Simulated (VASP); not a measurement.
# SrGaGe (Amm2) in VASP: a series of runs

SrGaGe is run at these levels: PBEsol; tasks: single point.

All numbers are computed with VASP 6.6.1; they aren't measurements. Logs are shortened: lines on timing, memory, paths and dates and some standing lists are left out, and cuts for length are marked.

## Step 1: The cell of the first run

The structure is orthorhombic, space group Amm2 (No. 38). Conventional cell: a = 4.712 Å, b = 4.269 Å, c = 7.395 Å, α = 90.00°, β = 90.00°, γ = 90.00°. Within 4.4 Å of Sr (site symmetry mm2) lie 6 Ga at 3.36 to 3.52 Å and 6 Ge at 3.36 to 3.52 Å and 6 Sr at 4.27 Å. Ga (site symmetry mm2) has 3 Ge at 2.17 to 2.63 Å within 2.9 Å. Ge (site symmetry mm2) has 3 Ga at 2.17 to 2.63 Å within 2.9 Å.

## Step 2: Single point, PBEsol (shortest bond scaled by 0.88)

The input, INCAR:

```
ALGO = Normal
EDIFF = 1E-6
ENCUT = 520
GGA = PS
ISIF = 2
ISMEAR = -1
LASPH = True
LCHARG = False
LREAL = False
LWAVE = False
NBANDS = 26
NELM = 100
PREC = Accurate
SIGMA = 0.05
```

The input, KPOINTS:

```
k-points
0
Gamma
  8 8 7
```

The input, POSCAR:

```
SrGaGe
1.0
    4.2694062071      0.0000000000      0.0000000000
   -2.1347031036      3.6974142344      0.0000000000
    0.0000000000      0.0000000000      4.7116895000
Sr Ga Ge
1 1 1
Direct
    0.0000000000      0.0000000000      0.0000000000
    0.2933333333      0.6466666667      0.5000000000
    0.7066666667      0.3533333333      0.5000000000
```

Potentials or basis: VASP PAW PBE potentials, release 64 (Sr_sv, Ga_d, Ge_d).

The run is started by

```console
$ cat potpaw_PBE.64/Sr_sv/POTCAR potpaw_PBE.64/Ga_d/POTCAR potpaw_PBE.64/Ge_d/POTCAR > POTCAR
$ mpirun -np 1 vasp_std > vasp.out
```

OUTCAR:

```text
EDIFF = 1E-6
   ENCUT = 520
   GGA = PS
   ISIF = 2
   ISMEAR = -1
   LASPH = True
   LREAL = False
   NELM = 100
   PREC = Accurate

 ion  position               nearest neighbor table
   1  0.000  0.000  0.000-   2 3.36   3 3.36   2 3.36   3 3.36   2 3.36   2 3.36   3 3.36   3 3.36
                             3 3.52   3 3.52   2 3.52   2 3.52
   2  0.293  0.647  0.500-   3 2.17   3 2.63   3 2.63   1 3.36   1 3.36   1 3.36   1 3.36   1 3.52
                             1 3.52
   3  0.707  0.353  0.500-   2 2.17   2 2.63   2 2.63   1 3.36   1 3.36   1 3.36   1 3.36   1 3.52
                             1 3.52

  LATTYP: Found a hexagonal cell.
 ALAT       =     4.2694062071
 C/A-ratio  =     1.1035936314

  Lattice vectors:

 A1 = (   4.2694062071,   0.0000000000,   0.0000000000)
 A2 = (  -2.1347031036,   3.6974142344,   0.0000000000)
 A3 = (   0.0000000000,   0.0000000000,   4.7116895000)

Analysis of symmetry for initial positions (statically):
=====================================================================
 Subroutine PRICEL returns:
 Original cell was already a primitive cell.

 Routine SETGRP: Setting up the symmetry group for a
 hexagonal supercell.

 Subroutine GETGRP returns: Found  4 space group operations
 (whereof  4 operations were pure point group operations)
 out of a pool of 24 trial point group operations.

The static configuration has the point symmetry C_2v.

Analysis of symmetry for dynamics (positions and initial velocities):
=====================================================================
 Subroutine PRICEL returns:
 Original cell was already a primitive cell.

 Routine SETGRP: Setting up the symmetry group for a
 hexagonal supercell.

 Subroutine GETGRP returns: Found  4 space group operations
 (whereof  4 operations were pure point group operations)
 out of a pool of 24 trial point group operations.

The dynamic configuration has the point symmetry C_2v.

 Subroutine INISYM returns: Found  4 space group operations
 (whereof  4 operations are pure point group operations),
 and found     1 'primitive' translations

----------------------------------------------------------------------------------------

                                     Primitive cell

  volume of cell :      74.3776

  direct lattice vectors                    reciprocal lattice vectors
     4.269406207  0.000000000  0.000000000     0.234224609  0.135229641  0.000000000
    -2.134703104  3.697414234  0.000000000     0.000000000  0.270459282  0.000000000
     0.000000000  0.000000000  4.711689500     0.000000000  0.000000000  0.212238094

  length of vectors
     4.269406207  4.269406207  4.711689500     0.270459282  0.270459282  0.212238094

  position of ions in fractional coordinates (direct lattice)
     0.000000000  0.000000000  0.000000000
     0.293333333  0.646666667  0.500000000
     0.706666667  0.353333333  0.500000000

  ion indices of the primitive-cell ions
   primitive index   ion index
                 1           1
                 2           2
                 3           3

----------------------------------------------------------------------------------------

 KPOINTS: k-points

Automatic generation of k-mesh.
 Grid dimensions read from file:
 generate k-points for:    8    8    7

 Generating k-lattice:

  Cartesian coordinates                     Fractional coordinates (reciprocal lattice)
     0.029278076  0.016903705  0.000000000     0.125000000  0.000000000  0.000000000
     0.000000000  0.033807410  0.000000000     0.000000000  0.125000000  0.000000000
     0.000000000  0.000000000  0.030319728     0.000000000  0.000000000  0.142857143

  Length of vectors
     0.033807410  0.033807410  0.030319728

  Shift w.r.t. Gamma in fractional coordinates (k-lattice)
     0.000000000  0.000000000  0.000000000

 Subroutine IBZKPT returns following result:
 ===========================================

 Found     84 irreducible k-points:

 Following reciprocal coordinates:
            Coordinates               Weight
  0.000000  0.000000  0.000000      1.000000
  0.125000 -0.000000  0.000000      2.000000
  0.000000  0.125000  0.000000      4.000000
  0.250000 -0.000000  0.000000      2.000000
  0.000000  0.250000  0.000000      4.000000
  0.375000 -0.000000  0.000000      2.000000
[... 16 lines left out ...]
  0.125000 -0.000000  0.142857      4.000000
  0.000000  0.125000  0.142857      8.000000
 [... further k-points ...]
   k-points           NKPTS =     84   k-points in BZ     NKDIM =     84   number of bands    NBANDS=     26
   number of dos      NEDOS =    301   number of ions     NIONS =      3
   total plane-waves  NPLWV =  36864
   dimension x,y,z NGX =    32 NGY =   32 NGZ =   36
   dimension x,y,z NGXF=    64 NGYF=   64 NGZF=   72
   ions per type =               1   1   1
   NGX,Y,Z   is equivalent  to a cutoff of  12.46, 12.46, 12.70 a.u.
   NGXF,Y,Z  is equivalent  to a cutoff of  24.92, 24.92, 25.40 a.u.
 SYSTEM =  unknown system
   PREC   = accura    normal or accurate (medium, high low for compatibility)
   ISTART =      0    job   : 0-new  1-cont  2-samecut
   ICHARG =      2    charge: 1-file 2-atom 10-const
   ISPIN  =      1    spin polarized calculation?
   LNONCOLLINEAR =      F non collinear calculations
   LSORBIT =      F    spin-orbit coupling
   LASPH  =      T    aspherical Exc in radial PAW
   ENCUT  =  520.0 eV  38.22 Ry    6.18 a.u.   7.94  7.94  8.76*2*pi/ulx,y,z
   NELM   =    100;   NELMIN=  2; NELMDL= -5     # of ELM steps
   EDIFF  = 0.1E-05   stopping-criterion for ELM
   LREAL  =      F    real-space projection
   EDIFFG = 0.1E-04   stopping-criterion for IOM
   NSW    =      0    number of steps for IOM
   IBRION =     -1    ionic relax: 0-MD 1-quasi-New 2-CG
   NFREE  =      0    steps in history (QN), initial steepest desc. (CG)
   ISIF   =      2    stress and relaxation
   ISYM   =      2    0-nonsym 1-usesym 2-fastsym
   POTIM  = 0.5000    time-step for ionic-motion
   TEBEG  =    0.0;   TEEND  =   0.0 temperature during run
   PSTRESS=    0.0 pullay stress
   NELECT =      37.0000    total number of electrons
   NUPDOWN=      -1.0000    fix difference up-down
   EMIN   =  10.00;   EMAX   =-10.00  energy-range for DOS
   EFERMI =   0.00;   METHOD = LEGACY
   ISMEAR =    -1;   SIGMA  =   0.05  broadening in eV -4-tet -1-fermi 0-gaus
   EFERMI_NEDOS =   21; number of points for ismear=-14 and -15
   IALGO  =     38    algorithm
   IMIX   =      4    mixing-type and parameters
     AMIX     =   0.40;   BMIX     =  1.00
     AMIX_MAG =   1.60;   BMIX_MAG =  1.00
  volume/ion in A,a.u.               =      24.79       167.31
  Fermi-wavevector in a.u.,A,eV,Ry     =   1.297163  2.451283 22.893607  1.682633
  Thomas-Fermi vector in A             =   2.428573
   LORBIT       =      0    0 simple, 1 ext, 2 COOP (PROOUT), +10 PAW based schemes
   GGA     = PS    functional components
   LHFCALC =     F    Hartree Fock is set to
   AEXX    =    0.0000 exact exchange contribution
   IVDW    =     0    specifies the selected vdW correction
   LEPSILON=     F    determine dielectric tensor
   LRPA    =     F    only Hartree local field effects (RPA)
 non-spin polarized calculation
  energy-cutoff  :      520.00
  volume of cell :       74.38
 maximum number of plane-waves:      2022
   NGX = 15   NGY = 15   NGZ = 17

 number of electron      37.0000003 magnetization

 Free energy of the ion-electron system (eV)
  ---------------------------------------------------
  ext. energy  EPLUGINS =         0.00000000
  ---------------------------------------------------
  free energy    TOTEN  =       -11.33301688 eV

  energy without entropy =      -11.32203207  energy(sigma->0) =      -11.32752447

 E-fermi :   4.3416     XC(G=0):  -9.9592

 val. band max:        4.3301001497   @ k =   0.1250  -0.0000   0.0000
 cond. band min:       4.3499764288   @ k =   0.0000   0.1250   0.0000
 fundamental gap:      0.0198762791
 Fermi energy:         4.3416042773

 k-point     1 :       0.0000    0.0000    0.0000
  band No.  band energies     occupation
      1     -31.1328      2.00000
      2     -20.2637      2.00000
      3     -20.2204      2.00000
      4     -20.1762      2.00000
      5     -20.1496      2.00000
      6     -20.1481      2.00000
[... 18 lines left out ...]
     25       8.6295      0.00000
     26       8.7367      0.00000

 k-point     2 :       0.1250   -0.0000    0.0000
  band No.  band energies     occupation
      1     -31.1312      2.00000
      2     -20.2640      2.00000
      3     -20.2203      2.00000
      4     -20.1763      2.00000
      5     -20.1494      2.00000
      6     -20.1482      2.00000
[... 18 lines left out ...]
     25       8.3703      0.00000
     26       9.5191      0.00000

 k-point     3 :       0.0000    0.1250    0.0000
  band No.  band energies     occupation
      1     -31.1312      2.00000
      2     -20.2636      2.00000
      3     -20.2205      2.00000
      4     -20.1762      2.00000
      5     -20.1492      2.00000
      6     -20.1483      2.00000
[... 18 lines left out ...]
     25       8.6385      0.00000
     26       9.1453      0.00000

 k-point     4 :       0.2500   -0.0000    0.0000
  band No.  band energies     occupation
      1     -31.1275      2.00000
      2     -20.2648      2.00000
      3     -20.2203      2.00000
      4     -20.1768      2.00000
      5     -20.1487      2.00000
      6     -20.1484      2.00000
[... 18 lines left out ...]
     25       8.0994      0.00000
     26      10.3954      0.00000
[... 496 lines left out ...]
      1     -31.1325      2.00000
      2     -20.2636      2.00000
      3     -20.2203      2.00000
      4     -20.1762      2.00000
      5     -20.1495      2.00000
      6     -20.1481      2.00000
[... 18 lines left out ...]
     25       8.7044      0.00000
     26       9.1160      0.00000

 k-point    23 :       0.1250   -0.0000    0.1429
  band No.  band energies     occupation
      1     -31.1309      2.00000
      2     -20.2639      2.00000
      3     -20.2203      2.00000
      4     -20.1764      2.00000
      5     -20.1492      2.00000
      6     -20.1482      2.00000
[... 18 lines left out ...]
     25       8.8993      0.00000
     26       9.1477      0.00000

 k-point    24 :       0.0000    0.1250    0.1429
  band No.  band energies     occupation
      1     -31.1309      2.00000
      2     -20.2636      2.00000
      3     -20.2205      2.00000
      4     -20.1763      2.00000
      5     -20.1491      2.00000
      6     -20.1484      2.00000
[... 18 lines left out ...]
     25       8.8174      0.00000
     26       9.5097      0.00000

 [... further k-points ...]
[... 5 lines left out ...]
  --------------------------------------------------------------------------------------
  -------------------------------------------------------------------------------------
  Total        2.9200623      0.1665561     -0.6707727      2.3846063      0.0000000      0.0000000
  in kB       62.9014210      3.5878057    -14.4491979     51.3670977      0.0000000      0.0000000
  external PRESSURE =      17.3466763 kB  Pullay stress =       0.0000000 kB

 VOLUME and BASIS-vectors are now :
 -----------------------------------------------------------------------------
  energy-cutoff  :      520.00
  volume of cell :       74.38
      direct lattice vectors                 reciprocal lattice vectors
     4.269406207  0.000000000  0.000000000     0.234224609  0.135229641  0.000000000
    -2.134703104  3.697414234  0.000000000     0.000000000  0.270459282  0.000000000
     0.000000000  0.000000000  4.711689500     0.000000000  0.000000000  0.212238094

 POSITION                                       TOTAL-FORCE (eV/Angst)
 -----------------------------------------------------------------------------------
      0.00000      0.00000      0.00000        -0.011662     -0.006733      0.000000
     -0.12808      2.39099      2.35584         3.192135      1.842980      0.000000
      2.26279      1.30642      2.35584        -3.180473     -1.836247      0.000000
 -----------------------------------------------------------------------------------
    total drift:                               -0.000329     -0.000185     -0.000000

  FREE ENERGIE OF THE ION-ELECTRON SYSTEM (eV)
  ---------------------------------------------------
  free  energy   TOTEN  =       -11.3330168752 eV

  energy  without entropy=      -11.3220320678  energy(sigma->0) =      -11.32752447
```

It took 60 s on 1 thread of AMD EPYC 9R45 (Zen 5), shared host; peak memory 0.28 GiB.

What came out:

| Item | Value |
| --- | --- |
| Free energy | -11.3330 eV |
| Pressure | 1.7 GPa |
| Largest force | 3.686 eV/Å |
| Band gap on the k mesh | zero (an odd number of electrons rules out a gap without spin polarisation) |

Forces in eV/Å, atoms in the order of the input:
```
Sr  -0.012 -0.007  0.000
Ga   3.192  1.843  0.000
Ge  -3.180 -1.836  0.000
```

Caveat: the cell differs from its parent crystal (shortest bond scaled by 0.88); the PAW data sets were made with another functional, which shifts forces and pressure a little.

## Step 3: Single point, PBEsol (shortest bond scaled by 0.82)

The input, INCAR:

```
PREC = Accurate
ENCUT = 520
EDIFF = 1E-6
ISMEAR = -1
SIGMA = 0.05
LREAL = F
LASPH = T
NELM = 100
ALGO = Normal
ISIF = 2
LWAVE = F
LCHARG = F
GGA = PS
NBANDS = 26
```

The input, KPOINTS:

```
Automatic mesh
0
Gamma
  8 8 7
```

The input, POSCAR:

```
SrGaGe
1.0
    4.2694062071      0.0000000000      0.0000000000
   -2.1347031036      3.6974142344      0.0000000000
    0.0000000000      0.0000000000      4.7116895000
Sr Ga Ge
1 1 1
Direct
    0.0000000000      0.0000000000      0.0000000000
    0.2733333333      0.6366666667      0.5000000000
    0.7266666667      0.3633333333      0.5000000000
```

Potentials or basis: VASP PAW PBE potentials, release 64 (Sr_sv, Ga_d, Ge_d).

The run is started by

```console
$ cat potpaw_PBE.64/Sr_sv/POTCAR potpaw_PBE.64/Ga_d/POTCAR potpaw_PBE.64/Ge_d/POTCAR > POTCAR
$ mpirun -np 1 vasp_std > vasp.out
```

It took 58 s on 1 thread of AMD EPYC 9R45 (Zen 5), shared host; peak memory 0.28 GiB.

Results (log left out):

```
Free energy            : -10.5571 eV
Pressure               : 6.0 GPa
Largest force          : 7.120 eV/Å
Band gap on the k mesh : zero (an odd number of electrons rules out a gap without spin polarisation)
```

Forces in eV/Å, atoms in the order of the input:
```
Sr  -0.011 -0.006  0.000
Ga   6.166  3.560  0.000
Ge  -6.155 -3.554  0.000
```

Stress tensor (GPa, compression positive):
```
15.96 10.71  0.00
10.71  3.60  0.00
 0.00  0.00 -1.43
```

Levels at points of the mesh, in eV from the Fermi level:
```
           k point  band 16  band 17  band 18  band 19  band 20  band 21
(0.00, 0.00, 0.00)    -2.13    -1.94    -0.86    -0.20     0.00     1.56
(0.50, 0.00, 0.00)    -7.29    -2.04    -0.84    -0.10     0.45     2.40
(0.00, 0.50, 0.00)    -6.36    -2.24    -1.90    -1.14     2.26     2.53
```

Caveat: the cell differs from its parent crystal (shortest bond scaled by 0.82); the cell stands under pressure; the PAW data sets were made with another functional, which shifts forces and pressure a little.

(Continued in part 2 of 2.)
